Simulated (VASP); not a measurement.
# InP with rev-vdW-DF2: from relaxation to properties, part 2 of 2

How well does rev-vdW-DF2 reproduce what experiment finds for InP? The cell is relaxed first, and properties follow on it. The start is a cell from a database of measured crystal structures.

VASP 6.6.1; rev-vdW-DF2; plane waves and PAW (In_d, P).

So far, gap on the k-mesh (eV): step 2 (relaxing cell and atoms (rev-vdW-DF2)) 0.406; step 3 (second relaxation) 0.406; step 6 (density of states (rev-vdW-DF2)) 0.408. The relaxed cell has a = 5.926 Å (conventional setting).

The database entry behind the starting cell differs from later determinations by our own check (0.1 to 0.3 % short, probably kX units), so it need not match the best structure at ambient conditions.

### 7. Elastic constants (rev-vdW-DF2) (continued)

Elastic constants with clamped ions, Voigt order xx yy zz yz xz xy (GPa):

```
88.43 48.93 48.93  0.00  0.00  0.00
48.93 88.43 48.93  0.00  0.00  0.00
48.93 48.93 88.43  0.00  0.00  0.00
 0.00  0.00  0.00 63.39  0.00  0.00
 0.00  0.00  0.00  0.00 63.39  0.00
 0.00  0.00  0.00  0.00  0.00 63.39
```

B/G is 2.04, which by Pugh's rule of thumb (1.75) points to a ductile solid. The Zener ratio 2C44/(C11 - C12) is 2.06, where 1 means isotropic. With the density of 4.65 g/cm³ the Hill moduli give sound speeds of 4.70 km/s (longitudinal) and 2.56 km/s (transverse), and from their mean a Debye temperature of 287 K.

### 8. Optical spectrum (rev-vdW-DF2)

LOPTICS sums transitions from filled to empty bands. The mesh is finer than in the run before. NBANDS is raised for it.

The input, INCAR:

```
SYSTEM = InP
PREC = Accurate
ENCUT = 400
EDIFF = 1E-06
NELM = 100
ISMEAR = 0
SIGMA = 0.05
LREAL = .FALSE.
ALGO = Normal
GGA = MK
AGGAC = 0
LUSE_VDW = .TRUE.
PARAM1 = 0.1234
PARAM2 = 0.711357
ZAB_VDW = -1.8867
LASPH = .TRUE.
NBANDS = 25
LORBIT = 11
LWAVE = .FALSE.
LCHARG = .FALSE.
KPAR = 2
LOPTICS = .TRUE.
NEDOS = 1500
CSHIFT = 0.1
```

The input, POSCAR:

```
InP
1.0
    0.0000000000      2.9631184801      2.9631184801
    2.9631184801      0.0000000000      2.9631184801
    2.9631184801      2.9631184801      0.0000000000
In P
1 1
Direct
    0.0000000000      0.0000000000      0.0000000000
    0.2500000000      0.2500000000      0.2500000000
```

The input, KPOINTS:

```
Automatic mesh
0
Gamma
10 10 10
0 0 0
```

PAW data sets: In_d and P (PBE family, release 64).

Launch:

```
$ mpirun -np 2 vasp_std
```

Wall time 52 s (2 MPI ranks of AMD EPYC 7R43, shared host); peak memory 0.68 GiB.

With so small a gap the low-energy part of the spectrum hangs on the few k-points near the gap and is not converged. These are independent-particle spectra without excitons or local fields, and fine structure depends on the mesh and on CSHIFT.

Numbers from this step:

- bands: 25
- irreducible k-points: 47
- Fermi energy: 4.951 eV
- pressure: 0.03984 GPa

The imaginary dielectric function, xx has structure finer than the step of the table below, so its rows give means over 1 eV, whole bins alone (the curve runs from 0 to 25.0 eV). Peaks (eV: height): 0.4: 16.9, 1.4: 6.67, 2.2: 12.0, 3.1: 11.8, 4.1: 26.0, 4.8: 17.0, 5.6: 10.8.

Imaginary dielectric function, xx against photon energy; means over each step:

photon energy (eV), imaginary dielectric function, xx and a bar:
```
        1        3.3 ######
        2        7.1 #############
        3        9.6 ##################
        4       16.2 ##############################
        5       11.9 ######################
        6        7.2 #############
        7        3.8 #######
        8        2.3 ####
        9        1.6 ###
       10        1.0 ##
       11        0.7 #
       12        0.5 #
       13        0.4 
       14        0.3 
       15        0.2 
       16        0.3 
       17        0.3 
       18        0.3 
       19        0.4 
       20        0.3 
       21        0.2 
       22        0.2 
       23        0.2 
       24        0.1
```

Table of real dielectric function, xx by photon energy:

| photon energy (eV) | real dielectric function, xx |
| --- | --- |
| 0 | 21.0 |
| 1 | 12.4 |
| 2 | 16.0 |
| 3 | 10.0 |
| 4 | 7.39 |
| 5 | -6.81 |
| 6 | -3.90 |
| 7 | -3.23 |
| 8 | -2.78 |
| 9 | -1.86 |
| 10 | -1.47 |
| 11 | -0.905 |
| 12 | -0.520 |
| 13 | -0.349 |
| 14 | -0.138 |
| 15 | 0.102 |
| 16 | 0.346 |
| 17 | 0.292 |
| 18 | 0.500 |
| 19 | 0.444 |
| 20 | 0.386 |
| 21 | 0.467 |
| 22 | 0.591 |
| 23 | 0.560 |
| 24 | 0.666 |

The mean of ε2 over directions passes 5 % of its top at 0.12 eV, against a least direct gap of 0.41 eV on this mesh; what lies under the gap is the tail of the broadening by CSHIFT.

### 9. Vibrations at Γ (rev-vdW-DF2)

Zone-centre modes test whether the atoms sit at a minimum within this cell. IBRION = 6 takes the force constants from differences of forces between displaced cells, so the forces must be tight.

The input, INCAR:

```
SYSTEM = InP
PREC = Accurate
ENCUT = 400
EDIFF = 1E-08
NELM = 100
ISMEAR = 0
SIGMA = 0.05
LREAL = .FALSE.
ALGO = Normal
GGA = MK
AGGAC = 0
LUSE_VDW = .TRUE.
PARAM1 = 0.1234
PARAM2 = 0.711357
ZAB_VDW = -1.8867
LASPH = .TRUE.
NBANDS = 15
LORBIT = 11
LWAVE = .FALSE.
LCHARG = .FALSE.
KPAR = 2
IBRION = 6
NFREE = 2
POTIM = 0.015
ISIF = 2
NSW = 1
```

POSCAR is that of step 8.

The input, KPOINTS:

```
Automatic mesh
0
Gamma
7 7 7
0 0 0
```

Launch:

```
$ mpirun -np 2 vasp_std
```

Elapsed: 2.8 min, on 2 MPI ranks; peak memory 0.65 GiB; 5.5 min of CPU time.

This step gave:

| Item | Value |
| --- | --- |
| bands | 15 |
| irreducible k-points | 20 |
| pressure of the cell | 0.02610 GPa |

Transverse limit, no LO-TO splitting. The modes at Γ (shares of kinetic energy by element, %):

| mode | frequency (cm⁻¹) | symmetry | In % | P % |
| --- | --- | --- | --- | --- |
| 1 | -0.1 | acoustic | 79 | 21 |
| 2 | -0.1 | acoustic | 79 | 21 |
| 3 | -0.1 | acoustic | 79 | 21 |
| 4 | 289.2 | T2 | 21 | 79 |
| 5 | 289.2 | T2 | 21 | 79 |
| 6 | 289.2 | T2 | 21 | 79 |

Displacements in mode 6 (289.2 cm⁻¹), the largest set to 1:
```
In1  0.00  0.27  0.00
P2   0.00 -1.00  0.00
```

The three acoustic modes lie within 0.1 cm⁻¹ of zero, and all others are real. By the characters of their eigenvectors the optical modes sort into (cm⁻¹) Raman active: T2 289; infrared active: T2 289.

### 10. Results

```yaml
relaxed_volume: 26.02 Å³/atom
relaxed_conventional_cell_a_b_c: 5.926, 5.926, 5.926 Å
space_group_after_relaxing_within_0p02_a: F-43m (No. 216)
band_gap: 0.406 eV, direct
gap_among_the_points_of_the_dos_mesh_alone_an_upper_bound: 0.408 eV
bulk_modulus_hill: 62.1 GPa
shear_modulus_hill: 30.4 GPa
debye_temperature_from_the_elastic_constants: 287 K
highest_zone_centre_mode: 289 cm⁻¹
strongest_peak_of_eps_2_mean_over_directions: 4.05 eV
```

**Reading.** With rev-vdW-DF2, InP relaxes to 26.02 Å³/atom in space group F-43m (held by the symmetry of the run) and has a direct gap of 0.406 eV. Against the listed cell the volume lies +3.4 %. Band structure (rev-vdW-DF2): The path shows a direct gap of 0.41 eV (valence top at Γ, conduction bottom at Γ). Vibrations at Γ (rev-vdW-DF2): The highest mode in this list at Γ, 289.2 cm⁻¹, is mostly motion of P (79 % of the kinetic energy). Spin-orbit coupling is left out, and with elements this heavy it would split and shift bands near the edges, and it can change the kind of a small gap. Modes at Γ alone can't show that the crystal is stable at other wave vectors, and the LO-TO splitting is not included. No search among competing phases was made, and a listed structure need not be the one stable at ambient conditions. All values are for a static lattice at zero temperature.

Computed beside measured:

```
             quantity  measured   rev-vdW-DF2
Raman mode, TO (cm⁻¹)     306.9  289 (-5.8 %)
```

Measured values from pmc:9331096 (2022).

How well it matches: The Raman mode is off by -5.8 %: fair agreement. The grades are ours: good and fair within 3 and 7 % for the Raman mode. For Raman mode the calculation has a static lattice, without zero-point motion or thermal expansion.

[Lines on the potential files, build, host, timing and source positions are cut from VASP's logs without a mark.]

[Logs are printed without paths, hosts, clocks, repeated set-up lines and the standing remarks that a program may print on its own settings, such as how far it seeks lower states.]

[Hosts, paths, dates, database ids (printed as entryN), source tags and the programs' standing remarks are cut or masked in the printed files.]

[A measured line is paired with the nearest computed mode of its activity, which favours agreement.]

[In band tables of VASP the shares of atoms and orbitals are scaled to a sum of 1 inside the atoms' spheres.]
